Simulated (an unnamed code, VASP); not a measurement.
# Cross-check of Ti3Se4 (P6_3/m) between VASP and the unnamed code, part 2 of 2

Wanted: the spread between two codes on one cell, functional and k mesh. The cell is taken from a series of runs on this material, whose earlier steps may have relaxed, scaled, displaced or heated it; both programs get it as it stands.

VASP 6.6.1 and the unnamed code.

So far: Set-up; the unnamed code: relaxation of cell and atoms, r2SCAN.

### 3. VASP: relaxation of cell and atoms, r2SCAN

Level of this step: r2SCAN, no spin polarisation; plane waves and PAW (Ti_sv, Se) (VASP).

The same cell, functional, mesh and smearing now go to VASP, with its own data sets.

Lines of VASP's logs that name or quote its potential files are left out.

INCAR

```
SYSTEM = Ti3Se4
PREC = Accurate
ENCUT = 550
EDIFF = 1E-07
NELM = 120
ISMEAR = -1
SIGMA = 0.05
LREAL = .FALSE.
ALGO = Normal
METAGGA = R2SCAN
LASPH = .TRUE.
NBANDS = 74
LORBIT = 11
LWAVE = .FALSE.
LCHARG = .FALSE.
ISIF = 3
IBRION = 2
NSW = 80
EDIFFG = -0.005
GGA_COMPAT = .FALSE.
NELMIN = 4
LMIXTAU = .TRUE.
KPAR = 4
```

POSCAR

```
Ti3Se4
1.0
    9.9011560000      0.0000000000      0.0000000000
   -4.9505780000      8.5746520000      0.0000000000
    0.0000000000      0.0000000000      3.5763220000
Ti Se
6 8
Direct
    0.5109969599      0.6422113008      0.7500000000
    0.8687855883      0.5109969776      0.2500000000
    0.6422112831      0.1312142524      0.2500000000
    0.3577885399      0.8687856060      0.7500000000
    0.1312142347      0.4890028808      0.7500000000
    0.4890028631      0.3577885576      0.2500000000
    0.6480968361      0.9511966590      0.7500000000
    0.6969001063      0.6480968538      0.2500000000
    0.9511966413      0.3030997344      0.2500000000
    0.0488031817      0.6969001241      0.7500000000
    0.3030997166      0.3519030046      0.7500000000
    0.3519029869      0.0488031994      0.2500000000
    0.3333332448      0.6666665959      0.2500000000
    0.6666665782      0.3333332625      0.7500000000
```

KPOINTS

```
Automatic mesh
0
Gamma
5 5 11
0 0 0
```

PAW data sets: Ti_sv and Se (PBE family, release 64).

The run is started by

```sh
$ mpirun -np 4 vasp_std
```

Numbers of over 12 decimals in the logs are rounded to 6 here.

Log:

```text
[banner, memory and clock lines left out]
running    4 mpi-ranks, on    1 nodes
 distrk:  each k-point on    1 cores,    4 groups
 distr:  one band on    1 cores,    1 groups

 POSCAR found type information on POSCAR TiSe
 POSCAR found :  2 types and      14 ions
|                                                                             |
|               ----> ADVICE to this user running VASP <----                  |
|                                                                             |
|     You enforced a specific xc type in the INCAR file but a different       |
|     [... a line on the potential file left out ...]
|     I HOPE YOU KNOW WHAT YOU ARE DOING!                                     |
|                                                                             |

 LDA part: xc-table for (None), standard interpolation
 POSCAR, INCAR and KPOINTS ok, starting setup
 FFT: planning ... GRIDC
 FFT: planning ... GRID_SOFT
 FFT: planning ... GRID
 WAVECAR not read
 entering main loop
       N       E                     dE             d eps       ncg     rms          rms(c)
DAV:   1     0.151764725111E+04    0.15176E+04   -0.59602E+04  4608   0.180E+03
DAV:   2     0.266521793064E+02   -0.14910E+04   -0.14526E+04  4456   0.545E+02
DAV:   3    -0.215134885921E+03   -0.24179E+03   -0.23585E+03  6474   0.190E+02
DAV:   4    -0.245465377753E+03   -0.30330E+02   -0.30077E+02  6664   0.595E+01
DAV:   5    -0.248773119524E+03   -0.33077E+01   -0.33029E+01  6944   0.167E+01    0.296E+01
DAV:   6    -0.226840549638E+03    0.21933E+02   -0.95878E+01  5954   0.575E+01    0.101E+01
DAV:   7    -0.214764402708E+03    0.12076E+02   -0.10809E+01  6192   0.145E+01    0.535E+00
DAV:   8    -0.210437368579E+03    0.43270E+01   -0.29348E+00  5540   0.736E+00    0.231E+00
DAV:   9    -0.211124953296E+03   -0.68758E+00   -0.15466E+00  5344   0.554E+00    0.761E-01
DAV:  10    -0.211200581872E+03   -0.75629E-01   -0.69929E-01  5336   0.336E+00    0.549E-01
DAV:  11    -0.211363608151E+03   -0.16303E+00   -0.15411E-01  5448   0.151E+00    0.218E-01
DAV:  12    -0.211374606877E+03   -0.10999E-01   -0.39941E-02  5360   0.794E-01    0.222E-01
DAV:  13    -0.211379400433E+03   -0.47936E-02   -0.10008E-02  5784   0.401E-01    0.956E-02
DAV:  14    -0.211380655676E+03   -0.12552E-02   -0.60889E-03  5268   0.393E-01    0.643E-02
[...]
DAV:  19    -0.211381410459E+03   -0.38747E-04   -0.47847E-05  5720   0.303E-02    0.544E-03
DAV:  20    -0.211381418304E+03   -0.78454E-05   -0.10849E-05  5240   0.160E-02    0.501E-03
DAV:  21    -0.211381419094E+03   -0.78946E-06   -0.31444E-06  5544   0.696E-03    0.267E-03
DAV:  22    -0.211381418588E+03    0.50628E-06   -0.30351E-07  4104   0.281E-03    0.155E-03
DAV:  23    -0.211381418267E+03    0.32070E-06   -0.32607E-07  4032   0.366E-03    0.522E-04
DAV:  24    -0.211381418098E+03    0.16879E-06   -0.12850E-07  3128   0.222E-03    0.184E-04
DAV:  25    -0.211381418202E+03   -0.10434E-06   -0.35120E-08  3094   0.107E-03    0.173E-04
DAV:  26    -0.211381418212E+03   -0.96243E-08   -0.14725E-08  3082   0.543E-04
   1 F= -.21138142E+03 E0= -.21136071E+03  d E =-.211381E+03
[...]
2 F= -.21138209E+03 E0= -.21136142E+03  d E =-.672950E-03
[...]
3 F= -.21138212E+03 E0= -.21136146E+03  d E =-.700500E-03
[...]
4 F= -.21138228E+03 E0= -.21136174E+03  d E =-.159010E-03
[...]
5 F= -.21138229E+03 E0= -.21136173E+03  d E =-.168541E-03
[...]
6 F= -.21138239E+03 E0= -.21136186E+03  d E =-.996750E-04
 trial-energy change:   -0.000100  1 .order   -0.000099   -0.000120   -0.000078
 step:   2.5746(harm=  2.8960)  dis= 0.00201  next Energy=  -211.382451 (dE=-0.164E-03)
 bond charge predicted
       N       E                     dE             d eps       ncg     rms          rms(c)
DAV:   1    -0.211381548518E+03    0.83832E-03   -0.44115E-02  5196   0.229E+00    0.722E-02
DAV:   2    -0.211382411481E+03   -0.86296E-03   -0.96602E-03  4466   0.491E-01    0.367E-02
DAV:   3    -0.211382467070E+03   -0.55589E-04   -0.61998E-04  6550   0.128E-01    0.209E-02
DAV:   4    -0.211382460470E+03    0.66002E-05   -0.49418E-05  6006   0.344E-02    0.748E-03
DAV:   5    -0.211382461728E+03   -0.12580E-05   -0.18603E-05  5718   0.325E-02    0.371E-03
DAV:   6    -0.211382460411E+03    0.13170E-05   -0.79967E-06  6432   0.187E-02    0.321E-03
DAV:   7    -0.211382460351E+03    0.59670E-07   -0.74918E-07  5390   0.534E-03
   7 F= -.21138246E+03 E0= -.21136197E+03  d E =-.173098E-03
 curvature:  -1.81 expect dE=-0.208E-04 dE for cont linesearch -0.177E-05
 trial: gam= 0.00390 g(F)=  0.436E-05 g(S)=  0.716E-05 ort = 0.123E-04 (trialstep = 0.131E+01)
 search vector abs. value=  0.116E-04
 reached required accuracy - stopping structural energy minimisation
```

From OUTCAR (step 3):

```text
ion  position               nearest neighbor table
   1  0.511  0.642  0.750-   8 2.55   8 2.55  11 2.57  13 2.60  13 2.60   7 2.66
   2  0.869  0.511  0.250-  10 2.55  10 2.55   9 2.57  14 2.60  14 2.60   8 2.66
   3  0.642  0.131  0.250-   7 2.55   7 2.55  12 2.57  14 2.60  14 2.60   9 2.66
   4  0.358  0.869  0.750-  12 2.55  12 2.55   7 2.57  13 2.60  13 2.60  10 2.66
   5  0.131  0.489  0.750-   9 2.55   9 2.55  10 2.57  13 2.60  13 2.60  11 2.66
   6  0.489  0.358  0.250-  11 2.55  11 2.55   8 2.57  14 2.60  14 2.60  12 2.66
   7  0.648  0.951  0.750-   3 2.55   3 2.55   4 2.57   1 2.66
   8  0.697  0.648  0.250-   1 2.55   1 2.55   6 2.57   2 2.66
   9  0.951  0.303  0.250-   5 2.55   5 2.55   2 2.57   3 2.66
  10  0.049  0.697  0.750-   2 2.55   2 2.55   5 2.57   4 2.66
  11  0.303  0.352  0.750-   6 2.55   6 2.55   1 2.57   5 2.66
  12  0.352  0.049  0.250-   4 2.55   4 2.55   3 2.57   6 2.66
  13  0.333  0.667  0.250-   4 2.60   4 2.60   5 2.60   5 2.60   1 2.60   1 2.60
  14  0.667  0.333  0.750-   3 2.60   3 2.60   2 2.60   2 2.60   6 2.60   6 2.60

  LATTYP: Found a hexagonal cell.
 ALAT       =     9.9011560000
 C/A-ratio  =     0.3612024697

 Subroutine GETGRP returns: Found 12 space group operations
 (whereof  6 operations were pure point group operations)

The static configuration has the point symmetry S_6 .
 The point group associated with its full space group is C_6h.

 Found     30 irreducible k-points:

   k-points           NKPTS =     30   k-points in BZ     NKDIM =     30   number of bands    NBANDS=     74

   dimension x,y,z NGX =    80 NGY =   80 NGZ =   28
   dimension x,y,z NGXF=   160 NGYF=  160 NGZF=   56

   ENCUT  =  550.0 eV  40.42 Ry    6.36 a.u.  18.93 18.93  6.84*2*pi/ulx,y,z

   NELECT =     120.0000    total number of electrons

 k-points in reciprocal lattice and weights: Automatic mesh
   0.00000000  0.00000000  0.00000000       0.004
   0.20000000 -0.00000000  0.00000000       0.022
   0.40000000 -0.00000000  0.00000000       0.022
   0.20000000  0.20000000  0.00000000       0.022
   0.40000000  0.20000000  0.00000000       0.022
   0.00000000  0.00000000  0.09090909       0.007
   0.20000000 -0.00000000  0.09090909       0.044
   0.40000000 -0.00000000  0.09090909       0.044
   0.20000000  0.20000000  0.09090909       0.044
[...]
0.20000000  0.20000000  0.45454545       0.044
   0.40000000  0.20000000  0.45454545       0.044

 average (electrostatic) potential at core
       1 -80.7002       2 -80.7002       3 -80.7002       4 -80.7002       5 -80.7002
       6 -80.7002       7 -57.4906       8 -57.4906       9 -57.4906      10 -57.4906
      11 -57.4906      12 -57.4906      13 -58.1973      14 -58.1973

 E-fermi :   5.4961

 k-point     1 :       0.0000    0.0000    0.0000
  band No.  band energies     occupation
    ...
     58       4.8483      2.00000
     59       5.3527      1.89254
     60       5.3527      1.89254
     61       5.3844      1.80642
     62       5.3844      1.80642
     63       5.7048      0.03032
     64       5.7048      0.03032
     65       5.9554      0.00020
     66       6.6286      0.00000
     67       6.6286      0.00000
    ...

 k-point     2 :       0.2000   -0.0000    0.0000
  band No.  band energies     occupation
    ...
     56       4.2025      2.00000
     57       4.2363      2.00000
     58       4.7152      2.00000
     59       5.2182      1.99231
     60       5.2694      1.97875
     61       5.6728      0.05667
     62       5.7097      0.02753
     63       5.7193      0.02277
     64       5.8665      0.00121
     65       5.9395      0.00028
    ...

 k-point     3 :       0.4000   -0.0000    0.0000
  band No.  band energies     occupation
    ...
     56       3.8267      2.00000
     57       4.2577      2.00000
     58       4.4941      2.00000
     59       5.1848      1.99605
     60       5.2723      1.97749
     61       5.7333      0.01725
     62       5.9626      0.00018
     63       5.9773      0.00013
     64       6.0147      0.00006
     65       6.0610      0.00002
    ...

  Total        0.0251564      0.0251564      0.0285160      0.0000784      0.0000000     -0.0000000
  in kB        0.1325327      0.1325327      0.1502321      0.0004130      0.0000000     -0.0000000
  external PRESSURE =       0.1384325 kB  Pullay stress =       0.0000000 kB

  energy-cutoff  :      550.00
  volume of cell :      304.11
      direct lattice vectors                 reciprocal lattice vectors
     9.897290757 -0.000015264  0.000000000     0.101037841  0.058334021  0.000000000
    -4.948632160  8.571312234 -0.000000000     0.000000180  0.116668354  0.000000000
    -0.000000000 -0.000000000  3.584869162     0.000000000  0.000000000  0.278950208

 POSITION                                       TOTAL-FORCE (eV/Angst)
 -----------------------------------------------------------------------------------
      1.87693      5.50790      2.68865        -0.002008     -0.001000      0.000000
      6.06578      4.37941      0.89622        -0.000138     -0.002238      0.000000
      5.70845      1.12848      0.89622        -0.001869      0.001239     -0.000000
     -0.75979      7.44282      2.68865         0.001869     -0.001239      0.000000
     -1.11712      4.19189      2.68865         0.000138      0.002238     -0.000000
      3.07172      3.06340      0.89622         0.002008      0.001000     -0.000000
      1.70440      8.15414      2.68865        -0.003134      0.000448     -0.000000
      3.68780      5.55311      0.89622        -0.001955     -0.002491      0.000000
      7.91389      2.60101      0.89622        -0.001179      0.002938     -0.000000
     -2.96523      5.97029      2.68865         0.001179     -0.002938      0.000000
      1.26086      3.01819      2.68865         0.001955      0.002491     -0.000000
      3.24425      0.41716      0.89622         0.003134     -0.000448      0.000000
      0.00001      5.71420      0.89622         0.000000     -0.000000     -0.000000
      4.94865      2.85709      2.68865         0.000000     -0.000000     -0.000000
 -----------------------------------------------------------------------------------
    total drift:                                0.007271      0.008543     -0.000053

  FREE ENERGIE OF THE ION-ELECTRON SYSTEM (eV)
  ---------------------------------------------------
  free  energy   TOTEN  =      -211.3824603509 eV

  energy  without entropy=     -211.3414841741  energy(sigma->0) =     -211.36197226

 reached required accuracy - stopping structural energy minimisation

 total charge
# of ion       s       p       d       tot
------------------------------------------
    1        2.152   6.129   1.905  10.186
    2        2.152   6.129   1.905  10.186
    3        2.152   6.129   1.905  10.186
    4        2.152   6.129   1.905  10.186
    5        2.152   6.129   1.905  10.186
    6        2.152   6.129   1.905  10.186
    7        1.449   2.467   0.046   3.962
    8        1.449   2.467   0.046   3.962
    9        1.449   2.467   0.046   3.962
   10        1.449   2.467   0.046   3.962
   11        1.449   2.467   0.046   3.962
   12        1.449   2.467   0.046   3.962
   13        1.434   2.535   0.076   4.045
   14        1.434   2.535   0.076   4.045
--------------------------------------------------
tot         24.476  56.642  11.858  92.975

[... 3 further parts left out ...]
```

This run has no spin polarisation, so a moment on Ti, if there is one, isn't seen. The PAW data sets were made with PBE, which is usual practice but a small mismatch for other functionals. The run keeps the 12 symmetry operations of its start, so it cannot find a distortion of lower symmetry.

### 4. Side by side

Known differences besides the potentials themselves: VASP keeps PBE cores, the unnamed code makes them for the functional; the data sets hold 200 valence electrons in the unnamed code (on its PAW soft_1 files) and 120 in VASP; the cutoff is 500 eV in the unnamed code and 550 eV in VASP; the unnamed code adds a Pulay correction to the stress that steers its cell, VASP none; in our runs with r2SCAN, forces from VASP's data set Ti_sv part from the unnamed code's all-electron ones, so neither program is the reference here. Total energies have different zeros and are not compared.

Compared:

| quantity | unnamed code | VASP | difference |
| --- | --- | --- | --- |
| volume (Å³) | 303.40 | 304.11 | -0.23 % |
| edge a after relaxation, in the typed setting (Å) | 9.889 | 9.897 | -0.08 % |
| edge c after relaxation, in the typed setting (Å) | 3.582 | 3.585 | -0.08 % |

### 5. Outcome

* difference in volume (relaxation of cell and atoms, r2SCAN): -0.23 %

The difference in volume is -0.23 % (relaxation of cell and atoms, r2SCAN), within the 1.2 % picked in this series as the mark of a large difference, as far as the stopping tolerances let one tell. The data sets hold unlike numbers of valence electrons (200 in the unnamed code and 120 in VASP), so part of the differences may come from the potentials. Such differences can come from data sets, numerical settings and the points named under the comparisons, not from the functional's error against experiment.

[Lines on the potential files, build, host, timing and source positions are cut from VASP's logs without a mark.]

[Logs are printed without paths, hosts, clocks, repeated set-up lines and the standing remarks that a program may print on its own settings, such as how far it seeks lower states.]

[Hosts, paths, dates, database ids (printed as entryN), source tags and the programs' standing remarks are cut or masked in the printed files.]

[VASP runs that did not converge can be left out without a line of their own.]
